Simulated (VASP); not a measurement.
# CoOs (P-6m2) in VASP: single point with PBEsol

Aim: the single point of CoOs with PBEsol.

Program: VASP 6.6.1. These are calculated values, not measurements. Logs are shortened: lines on timing, memory, paths and dates and some standing lists are left out, and cuts for length are marked.

**1. The cell of the first run**

It takes space group P-6m2 (No. 187, hexagonal). The conventional cell has a = 2.671 Å, b = 2.671 Å, c = 4.117 Å, α = 90.00°, β = 90.00°, γ = 120.00°. Co (site symmetry -6m2) has 6 Os at 2.57 Å and 6 Co at 2.67 Å within 3.4 Å. Os (site symmetry -6m2) has 6 Co at 2.57 Å and 6 Os at 2.67 Å within 3.4 Å.

**2. Single point, PBEsol, collinear spin, ferromagnetic start**

Input file INCAR:

```
PREC = Accurate
ENCUT = 520
EDIFF = 1E-6
ISMEAR = -1
SIGMA = 0.1
LREAL = F
LASPH = T
NELM = 150
ALGO = Normal
ISIF = 2
LWAVE = F
LCHARG = T
ISPIN = 2
MAGMOM = 2.5 0
LORBIT = 11
LMAXMIX = 4
GGA = PS
LELF = T
LVHAR = T
NBANDS = 20
```

Input file KPOINTS:

```
Automatic mesh
0
Gamma
  11 11 6
```

Input file POSCAR:

```
CoOs
1.0
    2.6712740000      0.0000000000      0.0000000000
   -1.3356370000      2.3133910000      0.0000000000
    0.0000000000      0.0000000000      4.1165570000
Co Os
1 1
Direct
    0.6666666667      0.3333333333      0.5000000000
    0.3333333333      0.6666666667      0.0000000000
```

Potentials or basis: VASP PAW PBE potentials, release 64 (Co, Os).

Launch:

```sh
$ cat potpaw_PBE.64/Co/POTCAR potpaw_PBE.64/Os/POTCAR > POTCAR
$ mpirun -np 1 vasp_std > vasp.out
```

OUTCAR:

```text
PREC = Accurate
   ENCUT = 520
   EDIFF = 1E-6
   ISMEAR = -1
   LREAL = F
   LASPH = T
   NELM = 150
   ISIF = 2
   ISPIN = 2
   LORBIT = 11
   GGA = PS

 ion  position               nearest neighbor table
   1  0.667  0.333  0.500-   2 2.57   2 2.57   2 2.57   2 2.57   2 2.57   2 2.57
   2  0.333  0.667  0.000-   1 2.57   1 2.57   1 2.57   1 2.57   1 2.57   1 2.57

  LATTYP: Found a hexagonal cell.
 ALAT       =     2.6712740000
 C/A-ratio  =     1.5410463322

  Lattice vectors:

 A1 = (   2.6712740000,   0.0000000000,   0.0000000000)
 A2 = (  -1.3356370000,   2.3133910000,   0.0000000000)
 A3 = (   0.0000000000,   0.0000000000,   4.1165570000)

Analysis of symmetry for initial positions (statically):
=====================================================================
 Subroutine PRICEL returns:
 Original cell was already a primitive cell.

 Routine SETGRP: Setting up the symmetry group for a
 hexagonal supercell.

 Subroutine GETGRP returns: Found 12 space group operations
 (whereof 12 operations were pure point group operations)
 out of a pool of 24 trial point group operations.

The static configuration has the point symmetry D_3h.

Analysis of symmetry for dynamics (positions and initial velocities):
=====================================================================
 Subroutine PRICEL returns:
 Original cell was already a primitive cell.

 Routine SETGRP: Setting up the symmetry group for a
 hexagonal supercell.

 Subroutine GETGRP returns: Found 12 space group operations
 (whereof 12 operations were pure point group operations)
 out of a pool of 24 trial point group operations.

The dynamic configuration has the point symmetry D_3h.

Analysis of structural, dynamic, and magnetic symmetry:
=====================================================================
 Subroutine PRICEL returns:
 Original cell was already a primitive cell.

 Routine SETGRP: Setting up the symmetry group for a
 hexagonal supercell.

 Subroutine GETGRP returns: Found 12 space group operations
 (whereof 12 operations were pure point group operations)
 out of a pool of 24 trial point group operations.

The overall configuration has the point symmetry D_3h.

 Subroutine INISYM returns: Found 12 space group operations
 (whereof 12 operations are pure point group operations),
 and found     1 'primitive' translations

----------------------------------------------------------------------------------------

[... 113 lines left out ...]
  volume/ion in A,a.u.               =      12.72        85.84
  Fermi-wavevector in a.u.,A,eV,Ry     =   1.431278  2.704723 27.872298  2.048556
  Thomas-Fermi vector in A             =   2.551032
   LORBIT       =     11    0 simple, 1 ext, 2 COOP (PROOUT), +10 PAW based schemes
   GGA     = PS    functional components
   LHFCALC =     F    Hartree Fock is set to
   AEXX    =    0.0000 exact exchange contribution
   IVDW    =     0    specifies the selected vdW correction
   LEPSILON=     F    determine dielectric tensor
   LRPA    =     F    only Hartree local field effects (RPA)
 spin polarized calculation
  energy-cutoff  :      520.00
  volume of cell :       25.44
 maximum number of plane-waves:       703
 NGX is ok and might be reduce to    20
   NGX =  9   NGY =  9   NGZ = 15

 number of electron      17.0000002 magnetization       0.7000597

 Free energy of the ion-electron system (eV)
  ---------------------------------------------------
  ext. energy  EPLUGINS =         0.00000000
  ---------------------------------------------------
  free energy    TOTEN  =       -19.70732780 eV

  energy without entropy =      -19.62701828  energy(sigma->0) =      -19.66717304

 E-fermi :   9.2519     XC(G=0): -13.7543

 val. band max:        9.2508533879   @ k =   0.2727   0.0909   0.0000
 cond. band min:       9.2557773920   @ k =   0.4545  -0.0000   0.3333
 fundamental gap:      0.0049240040
 Fermi energy:         9.2518706835

 spin component 1

 k-point     1 :       0.0000    0.0000    0.0000
  band No.  band energies     occupation
      1      -0.7537      1.00000
      2       2.8748      1.00000
      3       6.6171      1.00000
      4       6.6171      1.00000
      5       7.0663      1.00000
      6       7.4170      1.00000
[... 541 lines left out ...]
     19      32.6218      0.00000
     20      34.1964      0.00000

 [... further k-points ...]

 spin component 2

 k-point     1 :       0.0000    0.0000    0.0000
  band No.  band energies     occupation
      1      -0.7456      1.00000
      2       2.9705      1.00000
      3       6.6855      1.00000
      4       6.6855      1.00000
      5       7.7487      1.00000
      6       8.0213      1.00000
[... 541 lines left out ...]
     19      32.6861      0.00000
     20      34.2228      0.00000

 [... further k-points ...]

------------------------ aborting loop because EDIFF is reached ----------------------------------------

  FORCE on cell =-STRESS in cart. coord.  units (eV):
  Direction    XX          YY          ZZ          XY          YZ          ZX
  --------------------------------------------------------------------------------------
  -------------------------------------------------------------------------------------
  Total       -2.0456618     -2.0456615     -2.1682672     -0.0000000      0.0000000      0.0000000
  in kB     -128.8376508   -128.8376347   -136.5594531     -0.0000000      0.0000000      0.0000000
  external PRESSURE =    -131.4115795 kB  Pullay stress =       0.0000000 kB

 VOLUME and BASIS-vectors are now :
 -----------------------------------------------------------------------------
  energy-cutoff  :      520.00
  volume of cell :       25.44
      direct lattice vectors                 reciprocal lattice vectors
     2.671274000  0.000000000  0.000000000     0.374353211  0.216132941  0.000000000
    -1.335637000  2.313391000  0.000000000     0.000000000  0.432265882  0.000000000
     0.000000000  0.000000000  4.116557000     0.000000000  0.000000000  0.242921451

 POSITION                                       TOTAL-FORCE (eV/Angst)
 -----------------------------------------------------------------------------------
      1.33564      0.77113      2.05828         0.000000      0.000000      0.000000
     -0.00000      1.54226      0.00000        -0.000000     -0.000000      0.000000
 -----------------------------------------------------------------------------------
    total drift:                               -0.000000      0.000001      0.000000

  FREE ENERGIE OF THE ION-ELECTRON SYSTEM (eV)
  ---------------------------------------------------
  free  energy   TOTEN  =       -19.7073278028 eV

  energy  without entropy=      -19.6270182773  energy(sigma->0) =      -19.66717304

 total charge

# of ion       s       p       d       tot
------------------------------------------
    1        0.452   0.529   7.290   8.271
    2        0.689   0.742   5.990   7.421
--------------------------------------------------
tot          1.141   1.271  13.280  15.692

 magnetization (x)

# of ion       s       p       d       tot
------------------------------------------
    1       -0.001  -0.006   0.741   0.734
    2       -0.003  -0.015  -0.008  -0.026
--------------------------------------------------
tot         -0.004  -0.021   0.733   0.708
```

Wall time 59 s (1 thread of Intel Xeon Platinum 8259CL at 2.50GHz (Skylake/Cascade Lake), shared host); peak memory 0.19 GiB.

Results:

```yaml
Free_energy: -19.7073 eV
Pressure: -13.1 GPa
Net_moment: 0.70 μB per cell
Site_moments: Co +0.73; Os -0.03 μB
Valence_electrons_inside_the_program's_atomic_spheres: Co 8.27; Os 7.42
```

Levels at points of the mesh, in eV from the Fermi level:
Spin up:
```tsv
k point	band 7	band 8	band 9	band 10	band 11	band 12
(0.00, 0.00, 0.00)	-1.83	-1.70	-1.70	0.34	1.12	1.12
(0.00, 0.00, 0.50)	-2.30	-2.30	-0.64	-0.64	1.03	1.03
```
Spin down:
```csv
k point,band 5,band 6,band 7,band 8,band 9,band 10,band 11,band 12
"(0.00, 0.00, 0.00)",-1.50,-1.23,-1.23,-1.12,-1.12,0.34,1.23,1.23
"(0.00, 0.00, 0.50)",-2.90,-1.84,-1.68,-1.68,-0.11,-0.11,1.15,1.15
```

Caveat: the cell stands under tension; the PAW data sets were made with another functional, which shifts forces and pressure a little; spin-orbit coupling is left out, which moves the levels of the heavy elements.
